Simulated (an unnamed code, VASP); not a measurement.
# SiO2 in two plane-wave programs

One calculation is typed for both programs; each brings its own data sets. How far apart do they land? The cell is taken from a series of runs on this material, whose earlier steps may have relaxed, scaled, displaced or heated it; both programs get it as it stands.

Method: plane waves, with VASP 6.6.1 beside it; LDA, in the unnamed code.

## Step 1: Starting point

Symmetry: P3_221, No. 154, trigonal system. The conventional cell has a = 4.981 Å, b = 4.981 Å, c = 5.480 Å, α = 90.00°, β = 90.00°, γ = 120.00°. Nearest to Si lie 4 O at 1.61 to 1.62 Å. Nearest to O lie 2 Si at 1.61 to 1.62 Å. Farther neighbours and most contacts between anions are not listed.

## Step 2: VASP: single point, LDA, pair 1

With cell and atoms fixed, the geometry can't cause a difference; cores, projectors, grids and the points listed under the comparison can.

Lines of VASP's logs that name or quote its potential files are left out.

The input, INCAR:

```
SYSTEM = SiO2
PREC = Accurate
ENCUT = 520
EDIFF = 1E-06
NELM = 120
ISMEAR = 0
SIGMA = 0.01
LREAL = .FALSE.
ALGO = Normal
GGA = PW92
NBANDS = 33
LORBIT = 11
LWAVE = .FALSE.
LCHARG = .FALSE.
ISIF = 2
LASPH = .TRUE.
GGA_COMPAT = .FALSE.
EFERMI = MIDGAP
KPAR = 2
```

The input, POSCAR:

```
SiO2
1.0
    4.9810563666      0.0000000000      0.0000000000
   -2.4905281833      4.3137213511      0.0000000000
    0.0000000000      0.0000000000      5.4795713196
Si O
3 6
Direct
    0.4755553457      0.0000000000      0.6666666667
    0.0000000000      0.4755553457      0.3333333333
    0.5244446543      0.5244446543      0.0000000000
    0.4158216220      0.2576241117      0.7940359753
    0.7423758883      0.1581975103      0.4607026419
    0.8418024897      0.5841783780      0.1273693086
    0.2576241117      0.4158216220      0.2059640247
    0.1581975103      0.7423758883      0.5392973581
    0.5841783780      0.8418024897      0.8726306914
```

The input, KPOINTS:

```
Automatic mesh
0
Gamma
3 3 3
0 0 0
```

Potentials, in the order of the species: Si and O (LDA family, release 64).

Started as:

```console
mpirun -np 2 vasp_std
```

Numbers of over 12 decimals in the logs are rounded to 6 here.

Output:

```text
[banner, memory and clock lines left out]
running    2 mpi-ranks, on    1 nodes
 distrk:  each k-point on    1 cores,    2 groups
 distr:  one band on    1 cores,    1 groups

 POSCAR found type information on POSCAR SiO
 POSCAR found :  2 types and       9 ions
|                                                                             |
|               ----> ADVICE to this user running VASP <----                  |
|                                                                             |
|     You enforced a specific xc type in the INCAR file but a different       |
|     [... a line on the potential file left out ...]
|     I HOPE YOU KNOW WHAT YOU ARE DOING!                                     |
|                                                                             |

 LDA part: xc-table for (Slater(with rela. corr.)+PW92), standard interpolation
 POSCAR, INCAR and KPOINTS ok, starting setup
 FFT: planning ... GRIDC
 FFT: planning ... GRID_SOFT
 FFT: planning ... GRID
 WAVECAR not read
 entering main loop
       N       E                     dE             d eps       ncg     rms          rms(c)
DAV:   1     0.268816080446E+03    0.26882E+03   -0.25071E+04   462   0.134E+03
DAV:   2    -0.688191394502E+02   -0.33764E+03   -0.32442E+03   592   0.305E+02
DAV:   3    -0.877829909847E+02   -0.18964E+02   -0.18893E+02   580   0.769E+01
DAV:   4    -0.879982869649E+02   -0.21530E+00   -0.21507E+00   572   0.920E+00
DAV:   5    -0.880017233910E+02   -0.34364E-02   -0.34354E-02   580   0.115E+00    0.258E+01
DAV:   6    -0.782125674234E+02    0.97892E+01   -0.38049E+01   547   0.326E+01    0.127E+01
DAV:   7    -0.780642930321E+02    0.14827E+00   -0.99249E-01   524   0.498E+00    0.450E+00
DAV:   8    -0.779780718791E+02    0.86221E-01   -0.52054E-02   580   0.163E+00    0.166E+00
DAV:   9    -0.779643157596E+02    0.13756E-01   -0.17613E-02   580   0.964E-01    0.277E-01
DAV:  10    -0.779647939892E+02   -0.47823E-03   -0.21779E-03   572   0.257E-01    0.979E-02
DAV:  11    -0.779647167271E+02    0.77262E-04   -0.66605E-04   580   0.151E-01    0.174E-02
DAV:  12    -0.779647167154E+02    0.11665E-07   -0.14969E-05   572   0.231E-02    0.625E-03
DAV:  13    -0.779647168754E+02   -0.16005E-06   -0.32119E-06   516   0.990E-03
   1 F= -.77964717E+02 E0= -.77964717E+02  d E =0.000000E+00
```

Parts of OUTCAR (step 2):

```text
ion  position               nearest neighbor table
   1  0.476  0.000  0.667-   4 1.61   8 1.61   9 1.62   5 1.62   3 3.10   3 3.10   2 3.10   2 3.10

  LATTYP: Found a hexagonal cell.
 ALAT       =     4.9810563666
 C/A-ratio  =     1.1000821746

 Subroutine GETGRP returns: Found  6 space group operations
 (whereof  2 operations were pure point group operations)

The static configuration has the point symmetry C_2 .
 The point group associated with its full space group is D_3 .

 Found      7 irreducible k-points:

   k-points           NKPTS =      7   k-points in BZ     NKDIM =      7   number of bands    NBANDS=     33

   dimension x,y,z NGX =    40 NGY =   40 NGZ =   42
   dimension x,y,z NGXF=    80 NGYF=   80 NGZF=   84

   ENCUT  =  520.0 eV  38.22 Ry    6.18 a.u.   9.26  9.26 10.19*2*pi/ulx,y,z

   NELECT =      48.0000    total number of electrons

 k-points in reciprocal lattice and weights: Automatic mesh
   0.00000000  0.00000000  0.00000000       0.037
   0.33333333  0.00000000  0.00000000       0.222
   0.33333333  0.33333333  0.00000000       0.074
   0.00000000  0.00000000  0.33333333       0.074
   0.33333333  0.00000000  0.33333333       0.222
   0.00000000  0.33333333  0.33333333       0.222
   0.33333333  0.33333333  0.33333333       0.148

 average (electrostatic) potential at core
       1 -88.5308       2 -88.5308       3 -88.5308       4 -73.8516       5 -73.8516
       6 -73.8516       7 -73.8516       8 -73.8516       9 -73.8516

 E-fermi :   3.3389

 k-point     1 :       0.0000    0.0000    0.0000
  band No.  band energies     occupation
    ...
     20      -0.4343      2.00000
     21      -0.4343      2.00000
     22       0.0208      2.00000
     23       0.1865      2.00000
     24       0.1865      2.00000
     25       6.1389      0.00000
     26       9.4311      0.00000
     27       9.4311      0.00000
     28       9.7341      0.00000
     29       9.7341      0.00000
    ...

 k-point     2 :       0.3333    0.0000    0.0000
  band No.  band energies     occupation
    ...
     20      -0.5730      2.00000
     21      -0.4762      2.00000
     22      -0.3004      2.00000
     23       0.2884      2.00000
     24       0.4616      2.00000
     25       7.5167      0.00000
     26       9.3755      0.00000
     27       9.5881      0.00000
     28      10.0327      0.00000
     29      10.2850      0.00000
    ...

 k-point     3 :       0.3333    0.3333    0.0000
  band No.  band energies     occupation
    ...
     20      -0.7528      2.00000
     21      -0.7528      2.00000
     22       0.1008      2.00000
     23       0.1008      2.00000
     24       0.5389      2.00000
     25       9.0130      0.00000
     26       9.0130      0.00000
     27       9.5153      0.00000
     28      10.3445      0.00000
     29      10.6151      0.00000
    ...

  Total       -1.9499619     -1.9499619     -2.0741542      0.0000000     -0.0000000      0.0000000
  in kB      -26.5348469    -26.5348469    -28.2248402      0.0000000     -0.0000000      0.0000000
  external PRESSURE =     -27.0981780 kB  Pullay stress =       0.0000000 kB

  energy-cutoff  :      520.00
  volume of cell :      117.74
      direct lattice vectors                 reciprocal lattice vectors
     4.981056367  0.000000000  0.000000000     0.200760627  0.115909202  0.000000000
    -2.490528183  4.313721351  0.000000000     0.000000000  0.231818404  0.000000000
     0.000000000  0.000000000  5.479571320     0.000000000  0.000000000  0.182496028

 POSITION                                       TOTAL-FORCE (eV/Angst)
 -----------------------------------------------------------------------------------
      2.36877      0.00000      3.65305        -0.009830      0.000000      0.000000
     -1.18438      2.05141      1.82652         0.004915     -0.008513      0.000000
      1.30614      2.26231      0.00000         0.004915      0.008513      0.000000
      1.42961      1.11132      4.35098         0.055895     -0.002612      0.028648
      3.30382      0.68242      2.52445        -0.025685      0.049712      0.028648
      2.73815      2.51998      0.69793        -0.030209     -0.047100      0.028648
      0.24762      1.79374      1.12859        -0.030209      0.047100     -0.028648
     -1.06092      3.20240      2.95512         0.055895      0.002612     -0.028648
      0.81329      3.63130      4.78164        -0.025685     -0.049712     -0.028648
 -----------------------------------------------------------------------------------
    total drift:                                0.000000      0.000001     -0.000000

  FREE ENERGIE OF THE ION-ELECTRON SYSTEM (eV)
  ---------------------------------------------------
  free  energy   TOTEN  =       -77.9647168754 eV

  energy  without entropy=      -77.9647168754  energy(sigma->0) =      -77.96471688

 total charge
# of ion       s       p       d       tot
------------------------------------------
    1        0.649   1.014   0.000   1.662
    2        0.649   1.014   0.000   1.662
    3        0.649   1.014   0.000   1.662
    4        1.538   3.684   0.000   5.221
    5        1.538   3.684   0.000   5.221
    6        1.538   3.684   0.000   5.221
    7        1.538   3.684   0.000   5.221
    8        1.538   3.684   0.000   5.221
    9        1.538   3.684   0.000   5.221
--------------------------------------------------
tot         11.172  25.142   0.000  36.314

[... 3 further parts left out ...]
```

The run ends at a pressure of -2.71 GPa, with forces up to 0.063 eV/Å.

## Step 3: unnamed code: single point, LDA, pair 1

Unnamed-code runs on PAW files that the input asks for by source.

The same cell, functional (in two slightly different forms) and mesh now go to the unnamed code.

The input, input.yaml:

```yaml
crystal:
  lattice:
    - [4.9810563666, 0.0, 0.0]
    - [-2.4905281833, 4.3137213511, 0.0]
    - [0.0, 0.0, 5.4795713196]
  atoms:
    - { symbol: Si, position: [0.4755553457, 0.0, 0.6666666667] }
    - { symbol: Si, position: [0.0, 0.4755553457, 0.3333333333] }
    - { symbol: Si, position: [0.5244446543, 0.5244446543, 0.0] }
    - { symbol: O, position: [0.415821622, 0.2576241117, 0.7940359753] }
    - { symbol: O, position: [0.7423758883, 0.1581975103, 0.4607026419] }
    - { symbol: O, position: [0.8418024897, 0.584178378, 0.1273693086] }
    - { symbol: O, position: [0.2576241117, 0.415821622, 0.2059640247] }
    - { symbol: O, position: [0.1581975103, 0.7423758883, 0.5392973581] }
    - { symbol: O, position: [0.584178378, 0.8418024897, 0.8726306914] }
kpoints:
  mp_grid: { grid: [3, 3, 3] }
hamiltonian:
  xc: lda
  pseudopotentials: { kind: paw, source: dft, frozen_core: stored }
scf:
  occupations: { method: fixed }
  lower_state_search: "off"
  convergence: { dr2_threshold: 1.0e-09 }
output:
  embedding: [{ level: hf }]
basis:
  ecutwfc: 1000
```

Started as:

```console
dft run input.yaml --threads 24 --pin off --max-ram 27648MiB --backend cpu --events-out ev --progress --plain --runs-dir out
```

Output:

```text
Warning: <dir> the record states the generating functional pbe (its physics header spells it `PBE`), which answers neither for hamiltonian.xc's functional nor for the lda family's, and the run keeps its frozen core as the file was made (hamiltonian.pseudopotentials.frozen_core says where one is remade) — results may be inconsistent (PPs are generated against a specific XC)
Warning: <dir> the record states the generating functional pbe (its physics header spells it `PBE`), which answers neither for hamiltonian.xc's functional nor for the lda family's, and the run keeps its frozen core as the file was made (hamiltonian.pseudopotentials.frozen_core says where one is remade) — results may be inconsistent (PPs are generated against a specific XC)
Engine: dft, aarch64-unknown-linux-gnu
Pseudopotentials: kind: paw
Pseudopotential: Si, paw, valence charge 4, recommended cutoff 460 eV (normal), Si.paw
Pseudopotential: O, paw, valence charge 6, recommended cutoff 930 eV (normal), O.paw
Functional definition: SPW92
  exchange = slater_x
  correlation = pw_c
Crystal: 9 atoms, lattice volume = 117.739 Å³
Basis set: ecut = 1000 eV, 8423 PW (Γ)
Bands: 33, of which v1, the nominal top of the filled ones, is band 24 counted from 1 (23 counted from 0)
Symmetry: 6 space group operations
Space group: P3221 (ITA 154), of the structure as read, at distance tolerance 4.9e-5 Å
k-points: 7 of 27 (time reversal used)
Non-local potential: Si, projectors of the file, l = 0: 2, l = 1: 3, l = 2: 1
Non-local potential: O, projectors of the file, l = 0: 2, l = 1: 2, l = 2: 1
PAW form: soft (Blöchl's): semilocal exchange-correlation on the pseudo side does not see the compensation charge
PAW frozen core: Si, as the file was generated: the input asks for it (`frozen_core: stored`)
PAW frozen core: O, as the file was generated: the input asks for it (`frozen_core: stored`)
PAW one-centre angular grid: Si, 110 points (default); XC on 64 Gauss nodes
PAW one-centre angular grid: O, 110 points (default); XC on 64 Gauss nodes
Initial density: superposition of atomic densities (chi_scale 0.1, normalization cell, long waves kept (reshape's long-wave potential 0.01 eV rms))
Initial wavefunctions: pseudopotential atomic-orbital guess
Functional: x = slater, c = lda
SCF iter   1: F=—  HF=-5172.629387 eV  |F-HF|=—  |Δ(HF+E_count)|=         —  Δρ=1.26e-1  dr2=1.63e1  ethr=3.10e-3  ⟨swp⟩=6.1  Hψ=1123  notcnv=0  defer=46
preconditioner: auto → Resta (q_TF=auto, 2.349 Å⁻¹)  ε∞=2.8  [insulator: Δε(μ)=7.154 eV  Ē_g=17.886 eV  n_scr=22 (ndim 8)  ℏωp=23.7 eV  f_vac=0.008  ε∞_Penn≈2.8]
SCF iter   2: F=—  HF=-5167.852383 eV  |F-HF|=—  |Δ(HF+E_count)|=    4.78e0  Δρ=4.41e-2  dr2=8.79e-1  ethr=3.10e-3  ⟨swp⟩=3.9  Hψ=586  notcnv=0  defer=43
SCF iter   3: F=—  HF=-5167.665522 eV  |F-HF|=—  |Δ(HF+E_count)|=   1.87e-1  Δρ=2.01e-2  dr2=2.74e-1  ethr=1.83e-3  ⟨swp⟩=2.1  Hψ=240  notcnv=0  defer=48
SCF iter   4: F=—  HF=-5167.600673 eV  |F-HF|=—  |Δ(HF+E_count)|=   6.48e-2  Δρ=2.46e-3  dr2=4.54e-3  ethr=5.71e-4  ⟨swp⟩=2.6  Hψ=367  notcnv=0  defer=48
SCF iter   5: F=—  HF=-5167.601448 eV  |F-HF|=—  |Δ(HF+E_count)|=   7.75e-4  Δρ=1.03e-3  dr2=7.90e-4  ethr=9.45e-6  ⟨swp⟩=2.7  Hψ=401  notcnv=0  defer=49
SCF iter   6: F=—  HF=-5167.601273 eV  |F-HF|=—  |Δ(HF+E_count)|=   1.75e-4  Δρ=2.77e-4  dr2=5.51e-5  ethr=1.65e-6  ⟨swp⟩=2.0  Hψ=321  notcnv=0  defer=48
SCF iter   7: F=—  HF=-5167.601274 eV  |F-HF|=—  |Δ(HF+E_count)|=   6.41e-7  Δρ=2.97e-5  dr2=5.44e-7  ethr=1.15e-7  ⟨swp⟩=2.0  Hψ=338  notcnv=0  defer=44
SCF iter   8: F=—  HF=-5167.601186 eV  |F-HF|=—  |Δ(HF+E_count)|=   8.81e-5  Δρ=2.63e-6  dr2=6.26e-9  ethr=1.13e-9  ⟨swp⟩=2.0  Hψ=395  notcnv=0  defer=32
SCF iter   9: F=-5167.601186 eV  HF=-5167.601186 eV  |F-HF|=2.46e-10  |Δ(HF+E_count)|=   1.58e-9  Δρ=6.81e-7  dr2=3.84e-10  ethr=2.08e-12  ⟨swp⟩=17.6  Hψ=1288  notcnv=0
SCF 1 converged in 9 iterations: F = -5167.601186 eV  dr2 = 3.84e-10
  greatest PAW one-centre occupation: 0.509 electrons in one spin orbital (limit 2), on the O atom at site 8 (counted from 0), in its partial waves of l = 0
Embedding: level 1/1
SCF converged after 9 iterations
Free energy (F): -5167.601186 eV
Harris-Foulkes:  -5167.601186 eV  (|F-HF|=2.46e-10)
Internal energy: -5167.601186 eV  (E = F + TS)
E sigma→0 (E₀):  -5167.601186 eV
Fermi energy:    1.843125 eV
--- Per-component energies (eV) ---
  E_band       = -236.147107
  E_kinetic    = 1604.019991
  E_local      = -3650.746272  (includes V_loc(G=0)·N_el)
  E_nonlocal   = 582.338438
  E_hartree    = 1092.634699
  E_xc         = -704.500547
  E_vxc        = -822.924439  (∫ρ·V_xc dr)
  E_paw        = -2252.861714  (= ΣΔE_a)
  E_vpaw       = -134.103223  (= ΣTr[D̂ρ^β])
  E_aug_tail   = -0.000031  (compensation charges beyond the density's cutoff)
  E_ewald      = -1838.485749
  E_smearing   = -0.000000  (= −TS)
  E_closure    = 0.000000  (closes the sum)
  Σ components = -5167.601186   (vs F -5167.601186, Δ=0.00e0)
--- Band table (eV; the first three rows and the last of 7) ---
[... rows of the band table ...]
--- Embedding: other levels on nested regions, to first order at the run's own orbitals ---
  hf on the whole cell: 24 occupied orbitals
    hf − lda = -70.726953 eV: smooth +704.500547, one-centre -147.243160, exact exchange -627.984340 eV
  E of the run      =     -5167.601186 eV
  E with the levels =     -5238.328138 eV; the forces and the stress are the run's own
```

It took 13 s on 24 threads of Arm Neoverse V2, shared host; peak memory 1.3 GiB.

In the SCF lines HF is the Harris–Foulkes energy and dr2 the Hartree energy of the density residual, in eV; the loop may stop once dr2 is under the threshold and the program's other checks hold. Hψ counts applications of the Hamiltonian.

## Step 4: Side by side

Known differences besides the potentials themselves: fixed occupations in the unnamed code, narrow Gaussian smearing in VASP; the cutoff is 1000 eV in the unnamed code and 520 eV in VASP; VASP's log shows a relativistic correction to its local exchange, the unnamed code's none. Total energies have different zeros and are not compared.

Both answers:

| quantity | unnamed code | VASP | difference |
| --- | --- | --- | --- |
| gap on the k mesh (eV) | 5.600 | 5.600 | 0.000 |

A gap on the mesh is an upper bound, since the band edges may lie between its points.

## Step 5: unnamed code: single point, LDA, pair 2

A single point takes one fixed geometry, so differences don't come from the geometry; what else differs is listed under the comparison. The cell compared in this pair holds 104.15 Å³, against 117.74 Å³ for the pair before.

The cell is taken from a series of runs on this material, whose earlier steps may have relaxed, scaled, displaced or heated it; both programs get it as it stands.

The input, input.yaml:

```yaml
crystal:
  lattice:
    - [4.7815968017, 0.0, 0.0]
    - [-2.3907984008, 4.1409843009, 0.0]
    - [0.0, 0.0, 5.2601494077]
  atoms:
    - { symbol: Si, position: [0.4561689117, 0.0, 0.6666666667] }
    - { symbol: Si, position: [0.0, 0.4561689117, 0.3333333333] }
    - { symbol: Si, position: [0.5438310883, 0.5438310883, 0.0] }
    - { symbol: O, position: [0.4058805719, 0.2888513514, 0.7682384365] }
    - { symbol: O, position: [0.7111486486, 0.1170292205, 0.4349051032] }
    - { symbol: O, position: [0.8829707795, 0.5941194281, 0.1015717698] }
    - { symbol: O, position: [0.2888513514, 0.4058805719, 0.2317615635] }
    - { symbol: O, position: [0.1170292205, 0.7111486486, 0.5650948968] }
    - { symbol: O, position: [0.5941194281, 0.8829707795, 0.8984282302] }
kpoints:
  mp_grid: { grid: [6, 6, 4] }
hamiltonian:
  xc: lda
scf:
  occupations: { method: fixed }
  n_extra_bands: 7
  lower_state_search: "off"
  convergence: { dr2_threshold: 1.0e-09 }
output:
  eigenvalues: true
basis:
  ecutwfc: 650
```

Output:

```text
[...]
Crystal: 9 atoms, lattice volume = 104.154 Å³
Basis set: ecut = 650 eV, 3909 PW (Γ)
Bands: 31, of which v1, the nominal top of the filled ones, is band 24 counted from 1 (23 counted from 0)
Symmetry: 6 space group operations
[...]
k-points: 24 of 144 (time reversal used)
[...]
SCF iter   1: F=—  HF=-5168.224868 eV  |F-HF|=—  |Δ(HF+E_count)|=         —  Δρ=1.40e-2  dr2=1.79e-1  ethr=1.77e-3  ⟨swp⟩=5.0  Hψ=3440  notcnv=0  defer=107
[...]
SCF iter   7: F=-5168.171451 eV  HF=-5168.171451 eV  |F-HF|=3.73e-10  |Δ(HF+E_count)|=   1.38e-8  Δρ=7.78e-7  dr2=6.99e-10  ethr=2.08e-12  ⟨swp⟩=11.8  Hψ=3252  notcnv=0
SCF 1 converged in 7 iterations: F = -5168.171451 eV  dr2 = 6.99e-10
[...]
SCF converged after 7 iterations
Free energy (F): -5168.171451 eV
[...]
Internal energy: -5168.171451 eV  (E = F + TS)
E sigma→0 (E₀):  -5168.171451 eV
Fermi energy:    3.032977 eV
[...]
--- Band table (eV; the first three rows and the last of 24) ---
[... rows of the band table ...]
```

Elapsed: 0.66 s, on 24 threads of Arm Neoverse V2, shared host; peak memory 0.91 GiB.

(Continued in part 2 of 2.)

[Lines on the potential files, build, host, timing and source positions are cut from VASP's logs without a mark.]

[Logs are printed without paths, hosts, clocks, repeated set-up lines and the standing remarks that a program may print on its own settings, such as how far it seeks lower states.]

[Hosts, paths, dates, database ids (printed as entryN), source tags and the programs' standing remarks are cut or masked in the printed files.]

[VASP runs that did not converge can be left out without a line of their own.]
